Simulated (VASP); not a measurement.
# LiLaO3 (Pm-3m) in VASP: further runs, part 2 of 2

VASP 6.6.1.

## (6) Single point, PBEsol

This run uses another cell than the first one, of 11.17 Å³/atom, 1.111 times its volume.

File INCAR:

```
ALGO = Normal
EDIFF = 1E-7
ENCUT = 520
GGA = PS
ISIF = 2
ISMEAR = -1
LASPH = True
LCHARG = False
LREAL = False
LWAVE = False
NBANDS = 24
NELM = 80
PREC = Accurate
SIGMA = 0.1
```

File KPOINTS:

```
k-points
0
Gamma
  6 6 6
```

File POSCAR:

```
LiLaO3
1.0
    3.8226320000      0.0000000000      0.0000000000
    0.0000000000      3.8226320000      0.0000000000
    0.0000000000      0.0000000000      3.8226320000
Li La O
1 1 3
Direct
    0.5000000000      0.5000000000      0.5000000000
    0.0000000000      0.0000000000      0.0000000000
    0.5000000000      0.5000000000      0.0000000000
    0.5000000000      0.0000000000      0.5000000000
    0.0000000000      0.5000000000      0.5000000000
```

Potentials or basis: VASP PAW PBE potentials, release 64 (Li_sv, La, O).

The run is started by

```bash
cat potpaw_PBE.64/Li_sv/POTCAR potpaw_PBE.64/La/POTCAR potpaw_PBE.64/O/POTCAR > POTCAR
mpirun -np 1 vasp_std > vasp.out
```

OUTCAR:

```text
EDIFF = 1E-7
   ENCUT = 520
   GGA = PS
   ISIF = 2
   ISMEAR = -1
   LASPH = True
   LREAL = False
   NELM = 80
   PREC = Accurate

 ion  position               nearest neighbor table
   1  0.500  0.500  0.500-   3 1.91   4 1.91   5 1.91   3 1.91   4 1.91   5 1.91
   2  0.000  0.000  0.000-   3 2.70   4 2.70   5 2.70   4 2.70   5 2.70   3 2.70   5 2.70   5 2.70
                             3 2.70   4 2.70   4 2.70   3 2.70
   3  0.500  0.500  0.000-   1 1.91   1 1.91   2 2.70   2 2.70   2 2.70   2 2.70
   4  0.500  0.000  0.500-   1 1.91   1 1.91   2 2.70   2 2.70   2 2.70   2 2.70
   5  0.000  0.500  0.500-   1 1.91   1 1.91   2 2.70   2 2.70   2 2.70   2 2.70

  LATTYP: Found a simple cubic cell.
 ALAT       =     3.8226320000

  Lattice vectors:

 A1 = (   3.8226320000,   0.0000000000,   0.0000000000)
 A2 = (   0.0000000000,   3.8226320000,   0.0000000000)
 A3 = (   0.0000000000,   0.0000000000,   3.8226320000)

Analysis of symmetry for initial positions (statically):
=====================================================================
 Subroutine PRICEL returns:
 Original cell was already a primitive cell.

 Routine SETGRP: Setting up the symmetry group for a
 simple cubic supercell.

 Subroutine GETGRP returns: Found 48 space group operations
 (whereof 48 operations were pure point group operations)
 out of a pool of 48 trial point group operations.

The static configuration has the point symmetry O_h .

Analysis of symmetry for dynamics (positions and initial velocities):
=====================================================================
 Subroutine PRICEL returns:
 Original cell was already a primitive cell.

 Routine SETGRP: Setting up the symmetry group for a
[... 121 lines left out ...]
   EFERMI =   0.00;   METHOD = LEGACY
   ISMEAR =    -1;   SIGMA  =   0.10  broadening in eV -4-tet -1-fermi 0-gaus
   EFERMI_NEDOS =   21; number of points for ismear=-14 and -15
   IALGO  =     38    algorithm
   IMIX   =      4    mixing-type and parameters
     AMIX     =   0.40;   BMIX     =  1.00
     AMIX_MAG =   1.60;   BMIX_MAG =  1.00
  volume/ion in A,a.u.               =      11.17        75.39
  Fermi-wavevector in a.u.,A,eV,Ry     =   1.359656  2.569377 25.152602  1.848664
  Thomas-Fermi vector in A             =   2.486385
   LORBIT       =      0    0 simple, 1 ext, 2 COOP (PROOUT), +10 PAW based schemes
   GGA     = PS    functional components
   LHFCALC =     F    Hartree Fock is set to
   AEXX    =    0.0000 exact exchange contribution
   IVDW    =     0    specifies the selected vdW correction
   LEPSILON=     F    determine dielectric tensor
   LRPA    =     F    only Hartree local field effects (RPA)
 non-spin polarized calculation
  energy-cutoff  :      520.00
  volume of cell :       55.86
 maximum number of plane-waves:      1518
   NGX = 15   NGY = 15   NGZ = 15

 number of electron      31.9999994 magnetization

 Free energy of the ion-electron system (eV)
  ---------------------------------------------------
  ext. energy  EPLUGINS =         0.00000000
  ---------------------------------------------------
  free energy    TOTEN  =       -32.84618039 eV

  energy without entropy =      -32.65337127  energy(sigma->0) =      -32.74977583

 E-fermi :   5.2576     XC(G=0): -11.4181

 val. band max:        5.2240291587   @ k =   0.5000   0.3333   0.3333
 cond. band min:       5.2622765711   @ k =   0.1667   0.0000   0.0000
 fundamental gap:      0.0382474123
 Fermi energy:         5.2576470680

 k-point     1 :       0.0000    0.0000    0.0000
  band No.  band energies     occupation
      1     -35.6908      2.00000
      2     -24.9813      2.00000
      3     -11.5393      2.00000
      4     -10.1241      2.00000
      5     -10.1241      2.00000
      6      -8.4825      2.00000
[... 529 lines left out ...]
     23      10.3814      0.00000
     24      10.3814      0.00000

------------------------ aborting loop because EDIFF is reached ----------------------------------------

  FORCE on cell =-STRESS in cart. coord.  units (eV):
  Direction    XX          YY          ZZ          XY          YZ          ZX
  --------------------------------------------------------------------------------------
  -------------------------------------------------------------------------------------
  Total       -2.6935693     -2.6935693     -2.6935693     -0.0000000     -0.0000000      0.0000000
  in kB      -77.2593875    -77.2593875    -77.2593875     -0.0000000     -0.0000000      0.0000000
  external PRESSURE =     -77.2593875 kB  Pullay stress =       0.0000000 kB

 VOLUME and BASIS-vectors are now :
 -----------------------------------------------------------------------------
  energy-cutoff  :      520.00
  volume of cell :       55.86
      direct lattice vectors                 reciprocal lattice vectors
     3.822632000  0.000000000  0.000000000     0.261599861  0.000000000  0.000000000
     0.000000000  3.822632000  0.000000000     0.000000000  0.261599861  0.000000000
     0.000000000  0.000000000  3.822632000     0.000000000  0.000000000  0.261599861

 POSITION                                       TOTAL-FORCE (eV/Angst)
 -----------------------------------------------------------------------------------
      1.91132      1.91132      1.91132         0.000000      0.000000      0.000000
      0.00000      0.00000      0.00000         0.000000      0.000000      0.000000
      1.91132      1.91132      0.00000         0.000000      0.000000      0.000000
      1.91132      0.00000      1.91132         0.000000      0.000000      0.000000
      0.00000      1.91132      1.91132         0.000000      0.000000      0.000000
 -----------------------------------------------------------------------------------
    total drift:                                0.000000      0.000000      0.000000

  FREE ENERGIE OF THE ION-ELECTRON SYSTEM (eV)
  ---------------------------------------------------
  free  energy   TOTEN  =       -32.8461803882 eV

  energy  without entropy=      -32.6533712704  energy(sigma->0) =      -32.74977583
```

stdout:

```text
POSCAR found type information on POSCAR LiLaO
 POSCAR found :  3 types and       5 ions
 scaLAPACK will be used
 -----------------------------------------------------------------------------
|                                                                             |
|                                                                             |
|     You enforced a specific xc type in the INCAR file but a different       |
|     I HOPE YOU KNOW WHAT YOU ARE DOING!                                     |
|                                                                             |
 -----------------------------------------------------------------------------

 LDA part: xc-table for (Slater+PW92), standard interpolation
 POSCAR, INCAR and KPOINTS ok, starting setup
 FFT: planning ... GRIDC
 FFT: planning ... GRID_SOFT
 FFT: planning ... GRID
 WAVECAR not read
 entering main loop
```

Wall time 34 s (1 thread of Intel Xeon 6975P-C (Granite Rapids), shared host); peak memory 0.18 GiB.

What came out:

| Item | Value |
| --- | --- |
| Free energy | -32.8462 eV |
| Band gap on the k mesh | zero (band 16 reaches 5.61 eV, above the bottom of band 17 at 4.88 eV) |

Caveat: the cutoff is under 1.25 times the usual one of these potentials, so pressure, stress and relaxed cells hold a basis-set (Pulay) error; the PAW data sets were made with another functional, which shifts forces and pressure a little; spin-orbit coupling is left out, which moves the levels of the heavy elements.

## (7) The runs side by side

| cell | gap on the mesh (eV) |
| --- | --- |
| a = 3.691 Å, 5 atoms | none |
| a = 3.725 Å, 5 atoms | none |
| a = 3.758 Å, 5 atoms | none |
| a = 3.791 Å, 5 atoms | none |
| a = 3.823 Å, 5 atoms | none |

Alike in all rows: task single point; level PBEsol; potentials or basis VASP PAW PBE potentials, release 64 (Li_sv, La, O); no spin polarisation; k mesh 6 × 6 × 6; cutoff (eV) 520; smearing fermi-dirac 0.1 eV.

Caveats: the cutoff is under 1.25 times the usual one of these potentials, so pressure, stress and relaxed cells hold a basis-set (Pulay) error; the PAW data sets were made with another functional, which shifts forces and pressure a little; spin-orbit coupling is left out, which moves the levels of the heavy elements.

Absolute energies hang on the potentials; compare differences alone.
